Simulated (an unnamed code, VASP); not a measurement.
# Cu2O (Cuprite) in two plane-wave programs, part 2 of 2

Aim: how closely do two programs agree when they are given the same cell, functional and k mesh?

VASP 6.6.1 and the unnamed code.

So far. Step 4 (Differences): Among the levels compared (up to four filled and three empty ones at each point), filled levels agree within 25 meV and empty ones within 42 meV. The unnamed code's pressure holds a Pulay correction of 0.51 GPa; VASP's holds none.

### Step 5. VASP: band structure, HSE06

Level of this step: HSE06, no spin polarisation; plane waves and PAW (Cu, O) (VASP).

The same path points are solved in both programs, so levels can be compared one by one. The cell compared in this pair holds 77.83 Å³, against 73.00 Å³ for the pair before.

Input file INCAR:

```
SYSTEM = Cu2O
PREC = Accurate
ENCUT = 460
EDIFF = 1E-06
NELM = 100
ISMEAR = 0
SIGMA = 0.03
LREAL = .FALSE.
ALGO = Normal
LHFCALC = .TRUE.
AEXX = 0.25
GGA = PE
HFSCREEN = 0.2
LASPH = .TRUE.
NBANDS = 34
PRECFOCK = Fast
LORBIT = 11
LWAVE = .FALSE.
LCHARG = .FALSE.
KPAR = 4
```

Input file POSCAR:

```
Cu2O
1.0
    4.2696000000      0.0000000000      0.0000000000
    0.0000000000      4.2696000000      0.0000000000
    0.0000000000      0.0000000000      4.2696000000
Cu O
4 2
Direct
    0.7500000000      0.2500000000      0.7500000000
    0.2500000000      0.7500000000      0.7500000000
    0.7500000000      0.7500000000      0.2500000000
    0.2500000000      0.2500000000      0.2500000000
    0.5000000000      0.5000000000      0.5000000000
    0.0000000000      0.0000000000      0.0000000000
```

Input file KPOINTS:

```
Automatic mesh
0
Gamma
4 4 4
0 0 0
```

Input file KPOINTS_OPT:

```
Line mode
8
Line-mode
Reciprocal
  0.00000000   0.00000000   0.00000000 GAMMA
  0.00000000   0.50000000   0.00000000 X

  0.00000000   0.50000000   0.00000000 X
  0.50000000   0.50000000   0.00000000 M

  0.50000000   0.50000000   0.00000000 M
  0.00000000   0.00000000   0.00000000 GAMMA

  0.00000000   0.00000000   0.00000000 GAMMA
  0.50000000   0.50000000   0.50000000 R

  0.50000000   0.50000000   0.50000000 R
  0.00000000   0.50000000   0.00000000 X

  0.50000000   0.50000000   0.00000000 M
  0.50000000   0.50000000   0.50000000 R
```

PAW data sets: Cu and O (PBE family, release 64).

Launch:

```
mpirun -np 4 vasp_std
```

Numbers of over 12 decimals in the logs are rounded to 6 here.

Output:

```text
[banner, memory and clock lines left out]
running    4 mpi-ranks, on    1 nodes
[...]
LDA part: xc-table for (Slater+PW92), standard interpolation
 found WAVECAR, reading the header
 POSCAR, INCAR and KPOINTS ok, starting setup
[...]
reading WAVECAR
 the WAVECAR file was read successfully
 initial charge from wavefunction
 entering main loop
       N       E                     dE             d eps       ncg     rms          rms(c)
DAV:   1    -0.322921230603E+02   -0.32292E+02   -0.56295E+00   900   0.486E+01    0.529E+00
DAV:   2    -0.316471170622E+02    0.64501E+00   -0.34070E+00   868   0.388E+01    0.743E-01
DAV:   3    -0.317333344781E+02   -0.86217E-01   -0.16159E-01  1048   0.510E+00    0.782E-01
DAV:   4    -0.317250659219E+02    0.82686E-02   -0.80995E-02   956   0.579E+00    0.386E-01
[...]
DAV:   9    -0.317246404126E+02    0.40058E-05   -0.17470E-05   916   0.776E-02    0.224E-02
DAV:  10    -0.317246380217E+02    0.23909E-05   -0.42955E-06   592   0.222E-02    0.124E-02
DAV:  11    -0.317246375366E+02    0.48515E-06   -0.15506E-06   390   0.209E-02
   1 F= -.31724638E+02 E0= -.31724638E+02  d E =-.342105E-16
 Start KPOINTS_OPT (optional k-point list driver)
k-point batch [1-10\48]
       N       E                     dE             ncg
DAV:   1     0.575172545046E+04   -0.96857E+03      680
DAV:   2     0.377476528614E+03   -0.53742E+04      688
DAV:   3    -0.499309256529E+03   -0.87679E+03      878
DAV:   4    -0.579544632453E+03   -0.80235E+02      972
[...]
DAV:   8    -0.581987296752E+03   -0.27108E-04      712
DAV:   9    -0.581987297813E+03   -0.10609E-05      592
DAV:  10    -0.581987297889E+03   -0.76216E-07      512
[...]
k-point batch [41-48\48]
       N       E                     dE             ncg
DAV:   1     0.677503948047E+04   -0.99006E+04      544
DAV:   2     0.249749713105E+04   -0.42775E+04      558
DAV:   3     0.183453249611E+04   -0.66296E+03      706
DAV:   4     0.177140086767E+04   -0.63132E+02      788
[...]
DAV:   8     0.176940597871E+04   -0.20960E-04      552
DAV:   9     0.176940597770E+04   -0.10045E-05      448
DAV:  10     0.176940597760E+04   -0.10765E-06      344
```

OUTCAR, selected parts (step 5):

```text
 POSITION                                       TOTAL-FORCE (eV/Angst)
 -----------------------------------------------------------------------------------
      3.20220      1.06740      3.20220        -0.000000     -0.000000     -0.000000
      1.06740      3.20220      3.20220         0.000000     -0.000000     -0.000000
      3.20220      3.20220      1.06740        -0.000000     -0.000000     -0.000000
      1.06740      1.06740      1.06740         0.000000      0.000000      0.000000
      2.13480      2.13480      2.13480        -0.000000      0.000000      0.000000
      0.00000      0.00000      0.00000        -0.000000     -0.000000     -0.000000
 -----------------------------------------------------------------------------------
    total drift:                                0.000002      0.000011     -0.000002

  FREE ENERGIE OF THE ION-ELECTRON SYSTEM (eV)
  ---------------------------------------------------
  free  energy   TOTEN  =       -31.7246375366 eV

  energy  without entropy=      -31.7246375366  energy(sigma->0) =      -31.72463754

[... 3 further parts left out ...]
[key lines of the parts left out:]
E-fermi :   3.8480
```

### Step 6. The unnamed code: band structure, HSE06

The same cell, functional, mesh and smearing now go to the unnamed code, which takes its cutoff from its data sets.

Input file input.yaml:

```yaml
crystal:
  lattice:
    - [4.2696, 0.0, 0.0]
    - [0.0, 4.2696, 0.0]
    - [0.0, 0.0, 4.2696]
  atoms:
    - { symbol: Cu, position: [0.75, 0.25, 0.75] }
    - { symbol: Cu, position: [0.25, 0.75, 0.75] }
    - { symbol: Cu, position: [0.75, 0.75, 0.25] }
    - { symbol: Cu, position: [0.25, 0.25, 0.25] }
    - { symbol: O, position: [0.5, 0.5, 0.5] }
    - { symbol: O, position: [0.0, 0.0, 0.0] }
hamiltonian:
  xc: { exchange: pbe, correlation: pbe, exx: { coeff: 0.25, omega: 0.2 } }
  pseudopotentials: { kind: paw }
kpoints:
  mp_grid: { grid: [4, 4, 4] }
  band_path:
    path:
      - [0.0, 0.0, 0.0]
      - [0.0, 0.28571, 0.0]
      - [0.0, 0.5, 0.0]
      - [0.28571, 0.5, 0.0]
      - [0.42857, 0.42857, 0.0]
      - [0.14286, 0.14286, 0.0]
      - [0.07143, 0.07143, 0.07143]
      - [0.35714, 0.35714, 0.35714]
      - [0.35714, 0.5, 0.35714]
      - [0.07143, 0.5, 0.07143]
      - [0.5, 0.5, 0.14286]
      - [0.5, 0.5, 0.5]
    npoints: 1
scf:
  occupations: { method: gaussian, width: 0.03 }
  n_extra_bands: 9
output:
  forces: true
  stress: true
  eigenvalues: true
```

Launch:

```
dft run input.yaml --threads 4 --pin off --max-ram 9216MiB --backend cpu --events-out ev --progress --plain --runs-dir out
```

Output:

```text
[...]
--- Band table (eV; the first three rows and the last of 10) ---
  k-point 0: bands = [... 40 lower, 7.5771, 9.8229, 9.8229, 9.8229, 11.8325, 12.3588, 12.3588, 19.8864, ... 5 higher]
  k-point 1: bands = [... 40 lower, 7.6574, 8.3712, 9.6923, 9.6923, 12.4042, 13.2723, 13.7841, 18.4450, ... 5 higher]
  k-point 2: bands = [... 40 lower, 8.1006, 8.1006, 9.5038, 9.5038, 13.6445, 13.6445, 15.4877, 15.4877, ... 5 higher]
  k-point 9: bands = [... 40 lower, 8.9113, 9.0575, 9.0575, 9.0575, 13.6793, 13.6793, 13.6793, 16.6151, ... 5 higher]
[key lines of the parts left out:]
Free energy (F): -27629.023440 eV
Fermi energy:    10.827921 eV
P = ⅓ Tr σ = 1.0415 GPa (10.415 kbar)
```

Wall time 53 s (4 threads of Intel Xeon Platinum 8559C (Emerald Rapids), shared host); peak memory 1.4 GiB.

### Step 7. Differences

What differs besides the data sets and the points named for the pairs above, as far as they apply: exact exchange at q = 0 is treated differently, which shows on coarse meshes; VASP keeps PBE cores, the unnamed code makes them for the functional; VASP takes a coarser grid for exact exchange (PRECFOCK = Fast). Total energies have different zeros and are not compared.

Both answers:

```csv
quantity,unnamed code,VASP,difference
gap over the path points (eV),2.010,2.024,-0.014
```

Levels at points of the path, from each program's valence-band top (eV; 4 filled, then empty):

```csv
k (reciprocal lattice),unnamed code,VASP
0.000 0.000 0.000,-2.25 0.00 0.00 0.00 2.01 2.54 2.54,-2.25 0.00 0.00 0.00 2.02 2.55 2.55
0.000 0.286 0.000,-2.07 -1.70 -0.17 -0.17 2.74 3.70 4.12,-2.07 -1.70 -0.17 -0.17 2.75 3.71 4.13
0.000 0.500 0.000,-1.72 -1.72 -0.32 -0.32 3.82 3.82 5.67,-1.72 -1.72 -0.32 -0.32 3.83 3.83 5.67
0.286 0.500 0.000,-1.78 -1.78 -0.56 -0.56 3.70 3.70 5.46,-1.78 -1.78 -0.55 -0.55 3.71 3.71 5.47
0.429 0.429 0.000,-1.79 -1.75 -0.70 -0.62 3.43 3.50 5.45,-1.78 -1.74 -0.70 -0.62 3.44 3.52 5.46
0.143 0.143 0.000,-2.28 -0.84 -0.35 -0.09 2.39 3.28 3.60,-2.29 -0.83 -0.35 -0.09 2.40 3.29 3.61
0.071 0.071 0.071,-2.28 -0.28 -0.28 -0.04 2.16 2.95 2.95,-2.29 -0.28 -0.28 -0.04 2.17 2.96 2.96
0.357 0.357 0.357,-1.41 -0.93 -0.93 -0.75 3.90 4.35 4.35,-1.41 -0.92 -0.92 -0.75 3.91 4.37 4.37
0.357 0.500 0.357,-1.14 -1.11 -0.81 -0.74 3.79 4.07 4.47,-1.14 -1.11 -0.81 -0.74 3.81 4.08 4.49
0.071 0.500 0.071,-1.77 -1.71 -0.37 -0.35 3.83 3.88 5.48,-1.76 -1.70 -0.37 -0.35 3.84 3.89 5.49
```

Among the levels compared (up to four filled and three empty ones at each point), filled levels agree within 8 meV and empty ones within 15 meV.

### Step 8. Summary of results

```yaml
difference_in_gap_over_the_path_points_band_structure_lda: -0.0087 eV
difference_in_pressure_band_structure_lda: -0.61 GPa
difference_in_gap_over_the_path_points_band_structure_hse06: -0.014 eV
```

What this shows: The difference in pressure is -0.61 GPa (band structure, LDA), within the 1 GPa picked in this series as the mark of a large difference. 1 further run on this material is not shown. How closely two codes agree says nothing of how well the functional describes the real material.

[Lines on the potential files, build, host, timing and source positions are cut from VASP's logs without a mark.]

[Logs are printed without paths, hosts, clocks, repeated set-up lines and the standing remarks that a program may print on its own settings, such as how far it seeks lower states.]

[Hosts, paths, dates, database ids (printed as entryN), source tags and the programs' standing remarks are cut or masked in the printed files.]
